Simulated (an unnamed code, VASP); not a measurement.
## KCdCO3F in two plane-wave programs

One calculation is typed for both programs; each brings its own data sets. How far apart do they land? The cell is taken from a series of runs on this material, whose earlier steps may have relaxed, scaled, displaced or heated it; both programs get it as it stands.

Method: plane waves, with VASP 6.6.1 beside it; r2SCAN, in the unnamed code.

### Step 1. Set-up

It takes space group P-6m2 (No. 187, hexagonal). Conventional cell: a = 5.132 Å, b = 5.132 Å, c = 4.432 Å, α = 90.00°, β = 90.00°, γ = 120.00°. Cd has 2 F at 2.22 Å and 6 O at 2.58 Å nearest. K has 6 O at 2.80 Å and 3 F at 2.96 Å nearest. Nearest to F lie 2 Cd at 2.22 Å and 3 K at 2.96 Å. Nearest to O lie 1 C at 1.25 Å and 2 Cd at 2.58 Å and 2 K at 2.80 Å. Nearest to C lie 3 O at 1.25 Å. Farther neighbours and most contacts between anions are not listed.

### Step 2. The unnamed code: dielectric response, r2SCAN

The unnamed code runs on its default PAW (the set named soft_2) files.

The response to a field tests empty states and converges slowly with the mesh.

File input.yaml:

```yaml
crystal:
  lattice:
    - [5.1324, 0.0, 0.0]
    - [-2.5662, 4.4447887824, 0.0]
    - [0.0, 0.0, 4.4324]
  atoms:
    - { symbol: Cd, position: [0.6666666667, 0.3333333333, 0.5] }
    - { symbol: K, position: [0.0, 0.0, 0.0] }
    - { symbol: F, position: [0.6666666667, 0.3333333333, 0.0] }
    - { symbol: O, position: [0.615, 0.8075, 0.5] }
    - { symbol: O, position: [0.1925, 0.8075, 0.5] }
    - { symbol: O, position: [0.1925, 0.385, 0.5] }
    - { symbol: C, position: [0.3333333333, 0.6666666667, 0.5] }
kpoints:
  mp_grid: { grid: [5, 5, 5] }
scf:
  occupations: { method: fixed }
hamiltonian:
  xc: r2scan
  pseudopotentials: { kind: paw }
dielectric: {}
```

Command:

```bash
$ dft run input.yaml --threads 4 --pin off --max-ram 8192MiB --backend cpu --events-out ev --progress --plain --runs-dir out
```

Numbers of over 12 decimals in the logs are rounded to 6 here.

Log:

```text
Engine: dft, aarch64-unknown-linux-gnu
Pseudopotentials: kind: paw
Pseudopotential: Cd, paw, valence charge 20, recommended cutoff 500 eV (meta_gga), Cd.paw
Pseudopotential: K, paw, valence charge 9, recommended cutoff 500 eV (meta_gga), K.paw
Pseudopotential: F, paw, valence charge 7, recommended cutoff 500 eV (meta_gga), F.paw
Pseudopotential: O, paw, valence charge 6, recommended cutoff 500 eV (meta_gga), O.paw
Pseudopotential: C, paw, valence charge 4, recommended cutoff 500 eV (meta_gga), C.paw
Functional definition: r2SCAN
  parameter k0 = 0.174
  parameter k1 = 0.065
  parameter a1 = 4.9479
  exchange = r2scan_x(k0 = k0, k1 = k1, a1 = a1)
  correlation = r2scan_c
Crystal: 7 atoms, lattice volume = 101.114 Å³
Basis set: ecut = 500 eV, 2597 PW (Γ), exchange–correlation on 160×160×144 points (64 copies of the dense FFT grid, shifted against one another)
Bands: 36, of which v1, the nominal top of the filled ones, is band 29 counted from 1 (28 counted from 0)
Symmetry: 12 space group operations
k-points: 39 of 125 (irreducible under 2 space group operations, time reversal used)
Non-local potential: Cd, projectors of the file, l = 0: 3, l = 1: 2, l = 2: 2, l = 3: 1
Non-local potential: K, projectors of the file, l = 0: 3, l = 1: 2, l = 2: 2
Non-local potential: F, projectors of the file, l = 0: 2, l = 1: 2, l = 2: 1
Non-local potential: O, projectors of the file, l = 0: 2, l = 1: 2, l = 2: 1
Non-local potential: C, projectors of the file, l = 0: 2, l = 1: 2, l = 2: 1
PAW form: soft (Blöchl's): semilocal exchange-correlation on the pseudo side does not see the compensation charge
PAW frozen core: Cd, regenerated for the run's functional (the file was generated under x = pbe(κ = 0.804, μ = 0.219515), c = pbe(β = 0.066725))
PAW frozen core: K, regenerated for the run's functional (the file was generated under x = pbe(κ = 0.804, μ = 0.219515), c = pbe(β = 0.066725))
PAW frozen core: F, regenerated for the run's functional (the file was generated under x = pbe(κ = 0.804, μ = 0.219515), c = pbe(β = 0.066725))
PAW frozen core: O, regenerated for the run's functional (the file was generated under x = pbe(κ = 0.804, μ = 0.219515), c = pbe(β = 0.066725))
PAW frozen core: C, regenerated for the run's functional (the file was generated under x = pbe(κ = 0.804, μ = 0.219515), c = pbe(β = 0.066725))
PAW one-centre angular grid: Cd, 590 points (default); XC on 160 Gauss nodes
PAW one-centre angular grid: K, 302 points (default); XC on 160 Gauss nodes
PAW one-centre angular grid: F, 302 points (default); XC on 160 Gauss nodes
PAW one-centre angular grid: O, 302 points (default); XC on 160 Gauss nodes
PAW one-centre angular grid: C, 302 points (default); XC on 239 of its mesh's 2573 points in the sphere
Initial density: superposition of atomic densities (neutral atoms: chi_scale 0, normalization atom), corrected by the library's trained network
Initial wavefunctions: pseudopotential atomic-orbital guess
Functional: x = r2scan, c = r2scan; τ floored in thin density (d = 2e-4 eV/Å³)
SCF iter   1: F=—  HF=-12580.254839 eV  |F-HF|=—  |Δ(HF+E_count)|=         —  Δρ=9.90e-3  dr2=7.60e-2  dr2_τ=6.61e-1  ethr=1.77e-3  ⟨swp⟩=5.0  Hψ=5029  notcnv=0  defer=177
preconditioner: auto → Resta (q_TF=auto, 2.487 Å⁻¹)  ε∞=3.4  [insulator: Δε(μ)=2.500 eV  Ē_g=16.616 eV  n_scr=26 (ndim 8)  ℏωp=25.6 eV  f_vac=0.133  ε∞_Penn≈3.4]
SCF iter   2: F=—  HF=-12580.352386 eV  |F-HF|=—  |Δ(HF+E_count)|=   9.75e-2  Δρ=5.00e-3  dr2=1.12e-2  dr2_τ=2.81e-3  ethr=1.31e-4  ⟨swp⟩=2.0  Hψ=2741  notcnv=0  defer=185
SCF iter   3: F=—  HF=-12580.351136 eV  |F-HF|=—  |Δ(HF+E_count)|=   1.25e-3  Δρ=1.66e-3  dr2=1.92e-3  dr2_τ=2.24e-4  ethr=1.93e-5  ⟨swp⟩=2.0  Hψ=1413  notcnv=0  defer=195
SCF iter   4: F=—  HF=-12580.350960 eV  |F-HF|=—  |Δ(HF+E_count)|=   1.76e-4  Δρ=2.75e-4  dr2=7.02e-5  dr2_τ=1.18e-5  ethr=3.31e-6  ⟨swp⟩=2.4  Hψ=2158  notcnv=0  defer=195
SCF iter   5: F=—  HF=-12580.350997 eV  |F-HF|=—  |Δ(HF+E_count)|=   3.63e-5  Δρ=7.57e-5  dr2=7.61e-6  dr2_τ=9.10e-7  ethr=1.21e-7  ⟨swp⟩=2.1  Hψ=2120  notcnv=0  defer=163
SCF iter   6: F=—  HF=-12580.350984 eV  |F-HF|=—  |Δ(HF+E_count)|=   1.24e-5  Δρ=1.66e-5  dr2=3.54e-7  dr2_τ=3.87e-8  ethr=1.31e-8  ⟨swp⟩=2.0  Hψ=2279  notcnv=0  defer=84
SCF iter   7: F=—  HF=-12580.351001 eV  |F-HF|=—  |Δ(HF+E_count)|=   1.73e-5  Δρ=1.10e-5  dr2=8.41e-8  dr2_τ=7.72e-9  ethr=6.10e-10  ⟨swp⟩=2.0  Hψ=2229  notcnv=0  defer=70
SCF iter   8: F=—  HF=-12580.351001 eV  |F-HF|=—  |Δ(HF+E_count)|=   2.83e-9  Δρ=5.44e-6  dr2=2.07e-8  dr2_τ=1.84e-9  ethr=1.45e-10  ⟨swp⟩=2.0  Hψ=2124  notcnv=0  defer=70
SCF iter   9: F=—  HF=-12580.351001 eV  |F-HF|=—  |Δ(HF+E_count)|=   1.16e-9  Δρ=9.79e-7  dr2=1.28e-9  dr2_τ=7.29e-11  ethr=3.57e-11  ⟨swp⟩=2.0  Hψ=2094  notcnv=0  defer=70
SCF iter  10: F=—  HF=-12580.351001 eV  |F-HF|=—  |Δ(HF+E_count)|=  3.86e-10  Δρ=3.55e-7  dr2=1.90e-10  dr2_τ=8.53e-12  ethr=2.21e-12  ⟨swp⟩=2.0  Hψ=2363  notcnv=0  defer=70
SCF iter  11: F=-12580.351001 eV  HF=-12580.351001 eV  |F-HF|=3.64e-12  |Δ(HF+E_count)|=  1.33e-10  Δρ=1.78e-7  dr2=3.15e-11  dr2_τ=3.44e-12  ethr=1.00e-12  ⟨swp⟩=10.0  Hψ=5653  notcnv=0
SCF 1 converged in 11 iterations: F = -12580.351001 eV  dr2 = 3.15e-11
  greatest PAW one-centre occupation: 1.002 electrons in one spin orbital (limit 2), on the Cd atom at site 0 (counted from 0), in its partial waves of l = 1
NSCF: frozen V_eff on 7 k-points
DFPT response loops at Γ: preconditioner auto → none (the input reference at scf.mixing.eps_inf says where Resta's filter doesn't serve); β = 0.50; Broyden in place of MSR1
── the response to a field inside a basis, on 6×6×6 k-points: an SCF that follows is theirs, and a resumed run solves both again ──
Bands: 30, of which v1, the nominal top of the filled ones, is band 29 counted from 1 (28 counted from 0)
k-points: 36 of 216 (irreducible under 4 space group operations, time reversal used)
Initial density: handed on by an earlier stage of this run
Initial wavefunctions: pseudopotential atomic-orbital guess (no wavefunctions were taken with the density)
Eigensolver: Dense (36 Hₖ)
SCF iter   1: F=—  HF=-12580.291403 eV  |F-HF|=—  |Δ(HF+E_count)|=         —  Δρ=2.21e-4  dr2=1.02e-5  dr2_τ=2.69e-5  ethr=1.00e-1
preconditioner: auto → Resta (q_TF=auto, 2.487 Å⁻¹)  ε∞=4.9  [insulator: Δε(μ)=2.587 eV  Ē_g=12.945 eV  n_scr=26 (ndim 8)  ℏωp=25.6 eV  f_vac=0.137  ε∞_Penn≈4.9]
SCF iter   2: F=—  HF=-12580.291415 eV  |F-HF|=—  |Δ(HF+E_count)|=   1.22e-5  Δρ=1.08e-4  dr2=2.11e-6  dr2_τ=1.81e-6  ethr=1.76e-8
SCF iter   3: F=—  HF=-12580.291418 eV  |F-HF|=—  |Δ(HF+E_count)|=   2.73e-6  Δρ=3.30e-5  dr2=3.71e-7  dr2_τ=1.66e-7  ethr=3.64e-9
SCF iter   4: F=-12580.291418 eV  HF=-12580.291418 eV  |F-HF|=6.40e-10  |Δ(HF+E_count)|=   5.02e-7  Δρ=5.91e-6  dr2=3.45e-8  dr2_τ=3.91e-9  ethr=6.40e-10
SCF 1 converged in 4 iterations: F = -12580.291418 eV  dr2 = 3.45e-8
DFPT response loops at Γ: mixed as the last ones told, above
SCF converged after 11 iterations
Free energy (F): -12580.351001 eV
Harris-Foulkes:  -12580.351001 eV  (|F-HF|=3.64e-12)
Internal energy: -12580.351001 eV  (E = F + TS)
E sigma→0 (E₀):  -12580.351001 eV
Fermi energy:    4.702437 eV
--- Per-component energies (eV) ---
  E_band       = -775.255071
  E_kinetic    = 1592.444905
  E_local      = -6614.186875  (includes V_loc(G=0)·N_el)
  E_nonlocal   = 293.932360
  E_hartree    = 2800.525310
  E_xc         = -647.443968
  E_vxc        = -929.942269  (∫ρ·V_xc dr)
  E_paw        = -5682.576101  (= ΣΔE_a)
  E_vpaw       = -780.513923  (= ΣTr[D̂ρ^β])
  E_aug_tail   = 0.004237  (compensation charges beyond the density's cutoff)
  E_vtau       = 61.956174  (kinetic-family band-sum trace: ∫τ·v_τ [+ j·A + Jᵃ·Aᵃ] dr)
  E_ewald      = -4322.137926
  E_core_change = -0.912944  (= ΣΔE_core)
  E_smearing   = -0.000000  (= −TS)
  E_closure    = 0.000000  (closes the sum)
  Σ components = -12580.351001   (vs F -12580.351001, Δ=0.00e0)
--- Band table (eV; the first three rows and the last of 39) ---
  k-point 0: bands = [... 25 lower, 2.7786, 3.1352, 3.1352, 4.6982, 7.0534, 11.3934, 11.7506, 14.0326, ... 3 higher]
  k-point 1: bands = [... 25 lower, 2.7436, 3.1531, 3.1531, 4.6998, 7.6261, 11.4660, 11.6925, 14.1390, ... 3 higher]
  k-point 2: bands = [... 25 lower, 2.6691, 3.1808, 3.1808, 4.7024, 8.9363, 10.9044, 11.7633, 14.2603, ... 3 higher]
  k-point 38: bands = [... 25 lower, 2.9163, 3.0395, 3.1910, 4.5130, 9.9925, 11.6483, 12.2598, 13.0604, ... 3 higher]
--- Dielectric response (ions clamped): 3 representative field directions + reference, inside a basis on a mesh of 216 k-points (Σ response iterations 18) ---
  ε∞ (high-frequency dielectric tensor):
        2.735535     0.000000     0.000000
        0.000000     2.735535     0.000000
        0.000000     0.000000     2.285256
  Born effective charges Z* (e; rows j = field, columns β = displacement):
    site 0:
         2.62299   -0.00000    0.00000
        -0.00000    2.62299    0.00000
         0.00000    0.00000    2.36627
    site 1:
         1.14784   -0.00000    0.00000
        -0.00000    1.14784    0.00000
         0.00000    0.00000    1.30502
    site 2:
        -0.91571   -0.00000    0.00000
         0.00000   -0.91571    0.00000
         0.00000    0.00000   -1.82476
    site 3:
        -2.11366   -0.34966    0.00000
        -0.34966   -1.70990    0.00000
         0.00000    0.00000   -0.68247
    site 4:
        -2.11366    0.34966    0.00000
         0.34966   -1.70990    0.00000
         0.00000    0.00000   -0.68247
    site 5:
        -1.50802   -0.00000    0.00000
        -0.00000   -2.31554    0.00000
         0.00000    0.00000   -0.68247
    site 6:
         2.88021   -0.00000    0.00000
         0.00000    2.88021    0.00000
         0.00000    0.00000    0.20090
  Z* charge neutrality: 3.449e-3 e pre-enforcement
  solved inside a basis spanned on kpoints, on 6×6×6 k-points, its susceptibility summed on 10×10×10: ε∞ is read to err by 7.2e-3, Z* by 2.3e-2 e (field_mesh: kpoints solves on kpoints); Z* is corrected for what the basis lacks
```

It took 1.9 min on 4 threads of Arm Neoverse V1, shared host; peak memory 1.6 GiB.

The column dr2 measures how far the density is from self-consistency, as an energy; F and HF (Harris–Foulkes) agree once it is small.

(Part 1 of 2 ends here.)

[Lines on the potential files, build, host, timing and source positions are cut from VASP's logs without a mark.]

[Logs are printed without paths, hosts, clocks, repeated set-up lines and the standing remarks that a program may print on its own settings, such as how far it seeks lower states.]

[Hosts, paths, dates, database ids (printed as entryN), source tags and the programs' standing remarks are cut or masked in the printed files.]

[VASP runs that did not converge can be left out without a line of their own.]
